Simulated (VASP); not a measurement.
# Fe2O3 (Hematite): cell size against the level of theory

Which functional gives the lattice of Fe2O3 (Hematite) as experiment finds it, and is a dearer one worth its cost? The levels: LDA, PBEsol, PBE, r2SCAN, PBE + D3(BJ), r2SCAN + rVV10 and RPBE. The start is a cell from a database of measured crystal structures.

Method: LDA, spin-polarised from a ferromagnetic start; plane waves and PAW (Fe, O), in the first sound run; inputs show where later runs differ, in VASP 6.6.1.

The experiments to compare with:

“The Relationship between the Structural Characteristics of α-Fe2O3 Catalysts and Their Lattice Oxygen Reactivity Regarding Hydrogen” (2023, pmc:10304495) quotes from earlier work for Fe2O3, corundum-type alpha (calcined at 1100 C; cited from earlier work on these samples): lattice constant c (c, hexagonal setting) 13.7438 ± 0.0001 Å [sample calcined at 1100 °C; c varies with calcination temperature (13.7416 to 13.7472 Å)].

Most raw output is cut from this account.

## Step 1: The starting structure

Before any relaxation, the start is as follows. Symmetry: R-3c, No. 167, trigonal system. Conventional cell: a = 5.038 Å, b = 5.038 Å, c = 13.772 Å, α = 90.00°, β = 90.00°, γ = 120.00°. Fe has 6 O at 1.95 to 2.12 Å nearest. Nearest to O lie 4 Fe at 1.95 to 2.12 Å. Farther neighbours and most contacts between anions are not listed.

## Step 2: Relaxation with LDA

Properties are meant for the cell that this level of theory prefers, so cell and atoms are relaxed first (ISIF = 3) until forces and stress are small; EDIFFG sets the threshold. LDA, the lowest rung, knows the local density alone.

The input, INCAR:

```
SYSTEM = Fe2O3
PREC = Accurate
ENCUT = 560
EDIFF = 1E-06
NELM = 100
ISMEAR = -1
SIGMA = 0.05
LREAL = .FALSE.
ALGO = Normal
GGA = CA
NBANDS = 56
ISPIN = 2
MAGMOM = 3 3 3 3 0 0 0 0 0 0
LASPH = .TRUE.
LMAXMIX = 4
LORBIT = 11
LWAVE = .FALSE.
LCHARG = .FALSE.
KPAR = 8
IBRION = 2
NSW = 60
ISIF = 3
EDIFFG = -0.01
```

The input, POSCAR:

```
Fe2O3
1.0
    2.5190000000      1.4543453281      4.5906666667
   -2.5190000000      1.4543453281      4.5906666667
    0.0000000000     -2.9086906562      4.5906666667
Fe O
4 6
Direct
    0.3553000000      0.3553000000      0.3553000000
    0.1447000000      0.1447000000      0.1447000000
    0.6447000000      0.6447000000      0.6447000000
    0.8553000000      0.8553000000      0.8553000000
    0.5559000000      0.9441000000      0.2500000000
    0.2500000000      0.5559000000      0.9441000000
    0.9441000000      0.2500000000      0.5559000000
    0.4441000000      0.0559000000      0.7500000000
    0.7500000000      0.4441000000      0.0559000000
    0.0559000000      0.7500000000      0.4441000000
```

The input, KPOINTS:

```
Automatic mesh
0
Gamma
7 7 7
0 0 0
```

PAW data sets: Fe and O (PBE family, release 64).

Launch:

```
mpirun -np 8 vasp_std
```

Run time: 20 min. Hardware: 8 MPI ranks of AMD EPYC 7R43, shared host; peak memory 3.9 GiB.

The magnetic state follows from one typed start and may not be the lowest. Experiment finds antiferromagnetic order in this phase (below 260 K, pmc:7729397), so this ferromagnetic run describes another state. The PAW data sets were made with PBE, though LDA sets exist; this is a small mismatch. After so large a change of volume the plane waves of the start cell no longer fit, so the final stress carries a basis-set error. Oxides and halides of Fe are often magnetic insulators, and a metal at this level, without U or exact exchange, may be an artefact. The run keeps the 12 symmetry operations of its start, so it cannot find a distortion of lower symmetry.

The steps of the relaxation:

```
step  energy less that of the first step (eV)  largest force (eV/Å)  pressure (GPa)  volume (Å³)
   1                                   0.0000                1.1867          -28.39       100.91
   2                                  -2.4586                1.1695           26.80        76.98
   3                                  -2.8254                1.2796            4.94        81.42
   4                                  -2.8282                1.2937           -0.02        82.65
   5                                  -2.8316                1.2880            2.19        82.09
   6                                  -3.0015                0.4433            2.56        81.96
   7                                  -3.0016                0.4490            2.56        81.95
   8                                  -3.0349                0.0318           -3.83        83.42
   9                                  -3.0373                0.1151           -2.58        83.12
  10                                  -3.0545                0.0914            0.39        82.23
  11                                  -3.0546                0.0822            0.27        82.27
  12                                  -3.0587                0.0310            0.28        82.29
  13                                  -3.0599                0.0485            0.30        82.30
  14                                  -3.0600                0.0141           -0.49        82.49
  15                                  -3.0602                0.0131           -0.17        82.41
  16                                  -3.0602                0.0103            0.10        82.34
  17                                  -3.0602                0.0045            0.00        82.37
```

```
conventional cell, symmetrised  before   after   change
                         a (Å)   5.038   4.662   -7.5 %
                         b (Å)   5.038   4.662   -7.5 %
                         c (Å)  13.772  13.127   -4.7 %
              volume (Å³/atom)   10.09    8.24  -18.4 %
```

The atoms that moved most (Å, as changes of fractional coordinates times the final cell):

```
atom      dx      dy      dz  length
 Fe2   0.000   0.000   0.126   0.126
 Fe1   0.000   0.000  -0.126   0.126
 Fe4   0.000   0.000  -0.126   0.126
 Fe3   0.000   0.000   0.126   0.126
  O6  -0.019   0.033   0.000   0.038
  O7  -0.019  -0.033   0.000   0.038
 O10   0.019   0.033   0.000   0.038
  O9   0.019  -0.033   0.000   0.038
```

Final coordinates:

```cif
data_structure
_symmetry_space_group_name_H-M 'P 1'
_symmetry_Int_Tables_number 1
_cell_length_a 5.1372
_cell_length_b 5.1372
_cell_length_c 5.1372
_cell_angle_alpha 53.972
_cell_angle_beta 53.972
_cell_angle_gamma 53.972
_cell_volume 82.37
loop_
_atom_site_label
_atom_site_type_symbol
_atom_site_fract_x
_atom_site_fract_y
_atom_site_fract_z
_atom_site_occupancy
Fe1 Fe 0.34571 0.34571 0.34571 1
Fe2 Fe 0.15429 0.15429 0.15429 1
Fe3 Fe 0.65429 0.65429 0.65429 1
Fe4 Fe 0.84571 0.84571 0.84571 1
O5 O 0.56404 0.93596 0.25000 1
O6 O 0.25000 0.56404 0.93596 1
O7 O 0.93596 0.25000 0.56404 1
O8 O 0.43596 0.06404 0.75000 1
O9 O 0.75000 0.43596 0.06404 1
O10 O 0.06404 0.75000 0.43596 1
```

This step gave:

```
electrons                                         : 68
bands                                             : 56
irreducible k points                              : 44
symmetry operations                               : 12
free energy (TOTEN)                               : -85.1179 eV
energy at zero smearing                           : -85.0826 eV
Fermi energy                                      : 5.965 eV
pressure                                          : 0.002551 GPa
moment of the cell, from the last line of the log : 3.998 μB
metallic                                          : yes
SCF cycles over all ionic steps                   : 134
```

Spin moment in the PAW sphere by atom:

```
atom  spin moment in the PAW sphere (μB)
 Fe1                               0.926
 Fe2                               0.926
 Fe3                               0.926
 Fe4                               0.926
  O5                               0.035
  O6                               0.035
  O7                               0.035
  O8                               0.035
  O9                               0.035
 O10                               0.035
```

It ends with a largest force of 0.005 eV/Å and a pressure of 0.00 GPa. The volume lies -18.4 % from that of the database's start, which holds the thermal and zero-point expansion of its experiment. That is far more than a functional's usual error. The conventional cell has a = 4.662 and c = 13.127 Å. The largest moment is 0.93 μB.

## Step 3: Relaxation with PBEsol

This step: PBEsol, spin-polarised from a ferromagnetic start; plane waves and PAW (Fe, O) (VASP 6.6.1).

PBEsol restores the gradient expansion of exchange and is tuned for the cells of solids.

Edit INCAR of step 2 so:

```diff
@@ -9,3 +9,3 @@
 ALGO = Normal
-GGA = CA
+GGA = PS
 NBANDS = 56
```

POSCAR is that of step 2.

KPOINTS is that of step 2.

Launch:

```
mpirun -np 8 vasp_std
```

It took 20 min on 8 MPI ranks; peak memory 4.7 GiB.

The PAW data sets were made with PBE, which is usual practice but a small mismatch for other functionals.

Relaxation path:

```
step  energy less that of the first step (eV)  largest force (eV/Å)  pressure (GPa)  volume (Å³)
   1                                   0.0000                0.9826          -13.49       100.91
   2                                  -1.4456                1.0354          -12.69        89.00
   3                                  13.2320                5.3629          252.03        58.97
   4                                  -1.5625                1.2111           -4.78        86.29
   5                                  -1.6228                1.0945            4.41        83.59
   6                                  -1.6241                1.1113            3.20        83.91
   7                                  -1.7674                0.4147            4.39        83.60
   8                                  -1.7692                0.3886            4.15        83.63
   9                                  -1.7797                0.0690           -6.02        86.39
  10                                  -1.8043                0.1329           -1.56        85.12
  11                                  -1.8189                0.0662           -0.30        84.65
  12                                  -1.8199                0.0936            0.15        84.50
  13                                  -1.8235                0.0242            0.25        84.48
  14                                  -1.8238                0.0269            0.35        84.47
  15                                  -1.8238                0.0096           -0.57        84.72
  16                                  -1.8240                0.0151           -0.09        84.58
  17                                  -1.8241                0.0033            0.00        84.56
```

```
conventional cell, symmetrised  before   after   change
                         a (Å)   5.038   4.709   -6.5 %
                         b (Å)   5.038   4.709   -6.5 %
                         c (Å)  13.772  13.209   -4.1 %
              volume (Å³/atom)   10.09    8.46  -16.2 %
```

The atoms that moved most (Å, as changes of fractional coordinates times the final cell):

```
atom      dx      dy      dz  length
 Fe1   0.000   0.000  -0.129   0.129
 Fe2   0.000   0.000   0.129   0.129
 Fe3   0.000   0.000   0.129   0.129
 Fe4   0.000   0.000  -0.129   0.129
  O6  -0.019   0.032   0.000   0.037
  O7  -0.019  -0.032   0.000   0.037
 O10   0.019   0.032   0.000   0.037
  O9   0.019  -0.032   0.000   0.037
```

Final coordinates:

```cif
data_structure
_symmetry_space_group_name_H-M 'P 1'
_symmetry_Int_Tables_number 1
_cell_length_a 5.1749
_cell_length_b 5.1749
_cell_length_c 5.1749
_cell_angle_alpha 54.128
_cell_angle_beta 54.128
_cell_angle_gamma 54.128
_cell_volume 84.56
loop_
_atom_site_label
_atom_site_type_symbol
_atom_site_fract_x
_atom_site_fract_y
_atom_site_fract_z
_atom_site_occupancy
Fe1 Fe 0.34555 0.34555 0.34555 1
Fe2 Fe 0.15445 0.15445 0.15445 1
Fe3 Fe 0.65445 0.65445 0.65445 1
Fe4 Fe 0.84555 0.84555 0.84555 1
O5 O 0.56385 0.93615 0.25000 1
O6 O 0.25000 0.56385 0.93615 1
O7 O 0.93615 0.25000 0.56385 1
O8 O 0.43615 0.06385 0.75000 1
O9 O 0.75000 0.43615 0.06385 1
O10 O 0.06385 0.75000 0.43615 1
```

Numbers from this step:

| Property | Result |
| --- | --- |
| free energy (TOTEN) | -79.7996 eV |
| energy at zero smearing | -79.7631 eV |
| Fermi energy | 5.913 eV |
| pressure | 0.003457 GPa |
| moment of the cell, from the last line of the log | 4.001 μB |
| SCF cycles over all ionic steps | 153 |

It ends at 8.456 Å³/atom, -16.2 % from the start, with 0.00 GPa left. The conventional cell has a = 4.709 and c = 13.209 Å. The largest moment is 0.94 μB. That is far more than a functional's usual error.

## Step 4: Relaxation with PBE

This step: PBE, spin-polarised from a ferromagnetic start; plane waves and PAW (Fe, O) (VASP 6.6.1).

PBE, the usual starting point, adds the gradient of the density.

Edit INCAR of step 3 so:

```diff
@@ -9,3 +9,3 @@
 ALGO = Normal
-GGA = PS
+GGA = PE
 NBANDS = 56
```

POSCAR is that of step 3.

KPOINTS is that of step 3.

Launch:

```
mpirun -np 8 vasp_std
```

It took 17 min on 8 MPI ranks; peak memory 4.7 GiB.

Relaxation path:

```
step  energy less that of the first step (eV)  largest force (eV/Å)  pressure (GPa)  volume (Å³)
   1                                   0.0000                0.9147           -4.90       100.91
   2                                  -0.3331                0.8997           -7.80        96.47
   3                                  -0.7260                1.3987           15.66        83.95
   4                                  -0.9101                0.4380           -9.05        91.46
   5                                  -1.0311                0.2938            1.61        87.65
   6                                  -1.0365                0.2476           -0.58        88.35
   7                                  -1.0362                0.2622            0.11        88.11
   8                                  -1.0544                0.0285            1.88        87.30
   9                                  -1.0548                0.0141            1.64        87.40
  10                                  -1.0519                0.1118           -2.57        88.77
  11                                  -1.0590                0.0443           -0.23        87.99
  12                                  -1.0606                0.0088           -0.12        87.98
  13                                  -1.0607                0.0154           -0.06        87.97
  14                                  -1.0607                0.0054            0.05        87.92
```

```
conventional cell, symmetrised  before   after   change
                         a (Å)   5.038   4.782   -5.1 %
                         b (Å)   5.038   4.782   -5.1 %
                         c (Å)  13.772  13.321   -3.3 %
              volume (Å³/atom)   10.09    8.79  -12.9 %
```

The atoms that moved most (Å, as changes of fractional coordinates times the final cell):

```
atom      dx      dy      dz  length
 Fe2   0.000   0.000   0.128   0.128
 Fe1   0.000   0.000  -0.128   0.128
 Fe4   0.000   0.000  -0.128   0.128
 Fe3   0.000   0.000   0.128   0.128
  O5   0.034   0.000   0.000   0.034
  O8  -0.034   0.000   0.000   0.034
  O6  -0.017   0.029   0.000   0.034
  O7  -0.017  -0.029   0.000   0.034
```

The relaxed structure:

```xyz
10
Lattice="2.3908 1.3803 4.4404 -2.3908 1.3803 4.4404 0.0000 -2.7606 4.4404" Properties=species:S:1:pos:R:3 pbc="T T T"
Fe    0.0000    0.0000    4.6052
Fe    0.0000    0.0000    2.0554
Fe    0.0000    0.0000    8.7159
Fe    0.0000    0.0000   11.2658
O    -0.8941    1.3803    7.7707
O    -0.7483   -1.4645    7.7707
O     1.6425    0.0842    7.7707
O     0.8941   -1.3803    5.5505
O     0.7483    1.4645    5.5505
O    -1.6425   -0.0842    5.5505
```

It ends at 8.792 Å³/atom, -12.9 % from the start, with 0.05 GPa left. The conventional cell has a = 4.782 and c = 13.321 Å. Against its usual tendency, PBE gives a cell smaller than the listed one. The largest moment is 0.94 μB. That is far more than a functional's usual error.

## Step 5: Relaxation with r2SCAN

This step: r2SCAN, spin-polarised from a ferromagnetic start; plane waves and PAW (Fe, O) (VASP 6.6.1).

r2SCAN adds the kinetic-energy density, costs more than a GGA and is run with LASPH.

Edit INCAR of step 4 so:

```diff
@@ -9,3 +9,4 @@
 ALGO = Normal
-GGA = PE
+METAGGA = R2SCAN
+LASPH = .TRUE.
 NBANDS = 56
@@ -13,3 +14,2 @@
 MAGMOM = 3 3 3 3 0 0 0 0 0 0
-LASPH = .TRUE.
 LMAXMIX = 4
```

POSCAR is that of step 4.

KPOINTS is that of step 4.

Launch:

```
mpirun -np 8 vasp_std
```

Run time: 22 min. Hardware: 8 MPI ranks; peak memory 4.9 GiB; 3 h of CPU time.

The gap is read on the k-mesh alone, so it is an upper bound where the band edges lie off the mesh.

Relaxation path:

```
step  energy less that of the first step (eV)  largest force (eV/Å)  pressure (GPa)  volume (Å³)
   1                                   0.0000                0.1144            5.07       100.91
   2                                  -0.0018                0.0185           -5.03       105.64
   3                                  -0.0401                0.0441           -0.22       103.27
   4                                  -0.0418                0.0089           -0.10       103.16
   5                                  -0.0421                0.0068           -0.05       103.11
```

```
conventional cell, symmetrised  before   after  change
                         a (Å)   5.038   5.091  +1.1 %
                         b (Å)   5.038   5.091  +1.1 %
                         c (Å)  13.772  13.779  +0.0 %
              volume (Å³/atom)   10.09   10.31  +2.2 %
```

Final coordinates:

```cif
data_structure
_symmetry_space_group_name_H-M 'P 1'
_symmetry_Int_Tables_number 1
_cell_length_a 5.4531
_cell_length_b 5.4531
_cell_length_c 5.4531
_cell_angle_alpha 55.659
_cell_angle_beta 55.659
_cell_angle_gamma 55.659
_cell_volume 103.11
loop_
_atom_site_label
_atom_site_type_symbol
_atom_site_fract_x
_atom_site_fract_y
_atom_site_fract_z
_atom_site_occupancy
Fe1 Fe 0.35489 0.35489 0.35489 1
Fe2 Fe 0.14511 0.14511 0.14511 1
Fe3 Fe 0.64511 0.64511 0.64511 1
Fe4 Fe 0.85489 0.85489 0.85489 1
O5 O 0.55557 0.94443 0.25000 1
O6 O 0.25000 0.55557 0.94443 1
O7 O 0.94443 0.25000 0.55557 1
O8 O 0.44443 0.05557 0.75000 1
O9 O 0.75000 0.44443 0.05557 1
O10 O 0.05557 0.75000 0.44443 1
```

It ends at 10.31 Å³/atom, +2.2 % from the start, with -0.05 GPa left. The conventional cell has a = 5.091 and c = 13.779 Å. The largest moment is 4.18 μB.

## Step 6: Relaxation with PBE + D3(BJ)

This step: PBE with D3(BJ), spin-polarised from a ferromagnetic start; plane waves and PAW (Fe, O) (VASP 6.6.1).

A dispersion term adds the long-range attraction that semilocal functionals lack. D3 with Becke-Johnson damping keeps a finite attraction at short range.

Edit INCAR of step 5 so:

```diff
@@ -9,4 +9,4 @@
 ALGO = Normal
-METAGGA = R2SCAN
-LASPH = .TRUE.
+GGA = PE
+IVDW = 12
 NBANDS = 56
@@ -14,2 +14,3 @@
 MAGMOM = 3 3 3 3 0 0 0 0 0 0
+LASPH = .TRUE.
 LMAXMIX = 4
```

POSCAR is that of step 5.

KPOINTS is that of step 5.

Launch:

```
mpirun -np 8 vasp_std
```

Wall time 19 min (8 MPI ranks); peak memory 5 GiB; 2 h of CPU time.

Spin moment in the PAW sphere by atom:

```
atom  spin moment in the PAW sphere (μB)
 Fe1                               0.941
 Fe2                               0.941
 Fe3                               0.941
 Fe4                               0.941
  O5                               0.029
  O6                               0.029
  O7                               0.029
  O8                               0.029
  O9                               0.029
 O10                               0.029
```

It ends at 8.669 Å³/atom, -14.1 % from the start, with 0.10 GPa left. The conventional cell has a = 4.757 and c = 13.270 Å. The largest moment is 0.94 μB. That is far more than a functional's usual error. Against plain PBE, the dispersion term moves a by -0.5 % and c by -0.4 %.

(Continued in part 2 of 2.)

[Lines on the potential files, build, host, timing and source positions are cut from VASP's logs without a mark.]

[Logs are printed without paths, hosts, clocks, repeated set-up lines and the standing remarks that a program may print on its own settings, such as how far it seeks lower states.]

[Hosts, paths, dates, database ids (printed as entryN), source tags and the programs' standing remarks are cut or masked in the printed files.]

[A measured line is paired with the nearest computed mode of its activity, which favours agreement.]

[In band tables of VASP the shares of atoms and orbitals are scaled to a sum of 1 inside the atoms' spheres.]
